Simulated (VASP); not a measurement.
# HgPd (P4/mmm) in VASP: further runs, part 2 of 2

VASP 6.6.1.

### 3 Single point, PBEsol (strain -0.015 along x and y, +0.030 along z)

INCAR

```
ALGO = Normal ; EDIFF = 1E-6
ENCUT = 630 ; GGA = PS
GGA_COMPAT = F ; ISIF = 2
ISMEAR = 0 ; LASPH = T
LCHARG = F ; LREAL = F
LWAVE = F ; NBANDS = 26
NELM = 120 ; PREC = Accurate
SIGMA = 0.15
```

KPOINTS

```
k-points
0
Gamma
  16 16 14
```

POSCAR

```
HgPd
1.0
    2.9845032690      0.0000000000      0.0000000000
    0.0000000000      2.9845032690      0.0000000000
    0.0000000000      0.0000000000      3.8027600000
Hg Pd
1 1
Direct
    0.0000000000      0.0000000000      0.0000000000
    0.5000000000      0.5000000000      0.5000000000
```

Potentials or basis: VASP PAW PBE potentials, release 64 (Hg_sv_GW, Pd_sv_GW).

Run with:

```console
$ cat potpaw_PBE.64/Hg_sv_GW/POTCAR potpaw_PBE.64/Pd_sv_GW/POTCAR > POTCAR
$ mpirun -np 1 vasp_std > vasp.out
```

OUTCAR:

```text
EDIFF = 1E-6
   ENCUT = 630
   GGA = PS
   ISIF = 2
   ISMEAR = 0
   LASPH = T
   LREAL = F
   NELM = 120
   PREC = Accurate

 ion  position               nearest neighbor table
   1  0.000  0.000  0.000-   2 2.84   2 2.84   2 2.84   2 2.84   2 2.84   2 2.84   2 2.84   2 2.84

   2  0.500  0.500  0.500-   1 2.84   1 2.84   1 2.84   1 2.84   1 2.84   1 2.84   1 2.84   1 2.84

  LATTYP: Found a simple tetragonal cell.
 ALAT       =     2.9845032690
 C/A-ratio  =     1.2741684821

[... 884 lines left out ...]

------------------------ aborting loop because EDIFF is reached ----------------------------------------

  FORCE on cell =-STRESS in cart. coord.  units (eV):
  Direction    XX          YY          ZZ          XY          YZ          ZX
  --------------------------------------------------------------------------------------
  -------------------------------------------------------------------------------------
  Total        0.1085078      0.1085078     -0.1682105      0.0000000      0.0000000      0.0000000
  in kB        5.1324928      5.1324928     -7.9564744      0.0000000      0.0000000      0.0000000
  external PRESSURE =       0.7695037 kB  Pullay stress =       0.0000000 kB

 VOLUME and BASIS-vectors are now :
 -----------------------------------------------------------------------------
  energy-cutoff  :      630.00
  volume of cell :       33.87
      direct lattice vectors                 reciprocal lattice vectors
     2.984503269  0.000000000  0.000000000     0.335064133  0.000000000  0.000000000
     0.000000000  2.984503269  0.000000000     0.000000000  0.335064133  0.000000000
     0.000000000  0.000000000  3.802760000     0.000000000  0.000000000  0.262966898

 POSITION                                       TOTAL-FORCE (eV/Angst)
 -----------------------------------------------------------------------------------
      0.00000      0.00000      0.00000         0.000000      0.000000      0.000000
      1.49225      1.49225      1.90138         0.000000      0.000000      0.000000
 -----------------------------------------------------------------------------------
    total drift:                                0.000000      0.000000     -0.000000

  FREE ENERGIE OF THE ION-ELECTRON SYSTEM (eV)
  ---------------------------------------------------
  free  energy   TOTEN  =        -5.5875214398 eV

  energy  without entropy=       -5.5831413348  energy(sigma->0) =       -5.58533139
```

Wall time 2.8 min (1 thread of Intel Xeon Platinum 8488C (Sapphire Rapids), shared host); peak memory 0.63 GiB.

What came out:

* Free energy: -5.5875 eV
* Pressure: 0.1 GPa
* Band gap on the k mesh: zero (bands 19 and 20 overlap by 3.98 eV)

Stress tensor (GPa, compression positive):
```
 0.51  0.00  0.00
 0.00  0.51  0.00
 0.00  0.00 -0.80
```

Levels at points of the mesh, in eV from the Fermi level:
```csv
k point,band 17,band 18,band 19,band 20,band 21,band 22
"(0.00, 0.00, 0.00)",-1.44,-1.44,-1.24,2.07,7.81,8.55
"(0.50, 0.00, 0.00)",-3.40,-2.33,-1.88,0.43,9.39,9.84
"(0.50, 0.50, 0.00)",-1.62,-0.65,0.12,0.12,3.42,6.73
"(0.00, 0.00, 0.50)",-2.25,-2.25,-2.06,-1.38,12.90,12.90
"(0.50, 0.00, 0.50)",-1.59,-1.43,-1.28,-0.82,1.95,4.52
"(0.50, 0.50, 0.50)",-1.70,-0.64,1.84,5.33,5.33,6.46
```

Caveat: the cell differs from its parent crystal (strain -0.015 along x and y, +0.030 along z); the PAW data sets were made with another functional, which shifts forces and pressure a little; spin-orbit coupling is left out, which moves the levels of the heavy elements.

### 4 Single point, PBEsol (strain -0.030 along x and y, -0.030 along z)

INCAR

```
SYSTEM = HgPd
PREC = Accurate ; ENCUT = 520
EDIFF = 1E-6 ; ISMEAR = 0
SIGMA = 0.15 ; LREAL = .False.
LASPH = .True. ; NELM = 80
ALGO = Fast ; ISIF = 2
LWAVE = .False. ; LCHARG = .True.
GGA = PS ; LELF = .True.
LVHAR = .True. ; NBANDS = 18
```

KPOINTS

```
Automatic mesh
0
Gamma
  16 16 14
  0 0 0
```

POSCAR

```
HgPd
1.0
    2.9390539807      0.0000000000      0.0000000000
    0.0000000000      2.9390539807      0.0000000000
    0.0000000000      0.0000000000      3.5812400000
Hg Pd
1 1
Direct
    0.0000000000      0.0000000000      0.0000000000
    0.5000000000      0.5000000000      0.5000000000
```

Potentials or basis: VASP PAW PBE potentials, release 64 (Hg, Pd).

Run with:

```console
$ cat potpaw_PBE.64/Hg/POTCAR potpaw_PBE.64/Pd/POTCAR > POTCAR
$ mpirun -np 1 vasp_std > vasp.out
```

It took 1.9 min on 1 thread of Intel Xeon 8259CL, shared host; peak memory 0.32 GiB.

The run converged. Its results:

```
Free energy            : -6.8126 eV
Pressure               : 19.1 GPa
Band gap on the k mesh : zero (bands 11 and 12 overlap by 4.49 eV)
```

Stress tensor (GPa, compression positive):
```
18.72  0.00  0.00
 0.00 18.72  0.00
 0.00  0.00 19.76
```

Levels at points of the mesh, in eV from the Fermi level:
```tsv
k point	band 8	band 9	band 10	band 11	band 12	band 13	band 14	band 15
(0.00, 0.00, 0.00)	-3.01	-1.63	-1.63	-1.53	2.62	8.41	8.41	9.46
(0.50, 0.00, 0.00)	-4.02	-3.71	-2.84	-2.25	0.22	10.61	10.96	11.87
(0.50, 0.50, 0.00)	-1.72	-1.72	-0.93	-0.42	-0.42	3.80	6.99	10.82
(0.00, 0.00, 0.50)	-4.40	-2.75	-2.75	-2.12	-1.77	13.70	13.70	14.76
(0.50, 0.00, 0.50)	-1.96	-1.82	-1.61	-1.50	-1.27	2.43	5.02	13.77
(0.50, 0.50, 0.50)	-4.71	-1.90	-0.92	1.94	5.81	5.81	6.77	6.77
```

Caveat: the cell differs from its parent crystal (strain -0.030 along x and y, -0.030 along z); the cell stands under pressure; the PAW data sets were made with another functional, which shifts forces and pressure a little; spin-orbit coupling is left out, which moves the levels of the heavy elements.

### 5 Overview

| potentials or basis | cell | cutoff (eV) | gap on the mesh (eV) | pressure (GPa) |
| --- | --- | --- | --- | --- |
| VASP PAW PBE potentials, release 64 (Hg_sv_GW, Pd_sv_GW) | a = 3.030, b = 3.030, c = 3.637 Å, 2 atoms | 630 | none | 2.4 |
| VASP PAW PBE potentials, release 64 (Hg_sv_GW, Pd_sv_GW) | a = 2.985, b = 2.985, c = 3.803 Å, 2 atoms | 630 | none | 0.1 |
| VASP PAW PBE potentials, release 64 (Hg, Pd) | a = 2.939, b = 2.939, c = 3.581 Å, 2 atoms | 520 | none | 19.1 |

Alike in all rows: task single point; level PBEsol; no spin polarisation; k mesh 16 × 16 × 14; smearing gaussian 0.15 eV.

Caveats: the PAW data sets were made with another functional, which shifts forces and pressure a little; spin-orbit coupling is left out, which moves the levels of the heavy elements; the cell stands under pressure (at least some runs).

Total energies depend on the potentials used, so only differences within one code and one set of settings carry meaning.
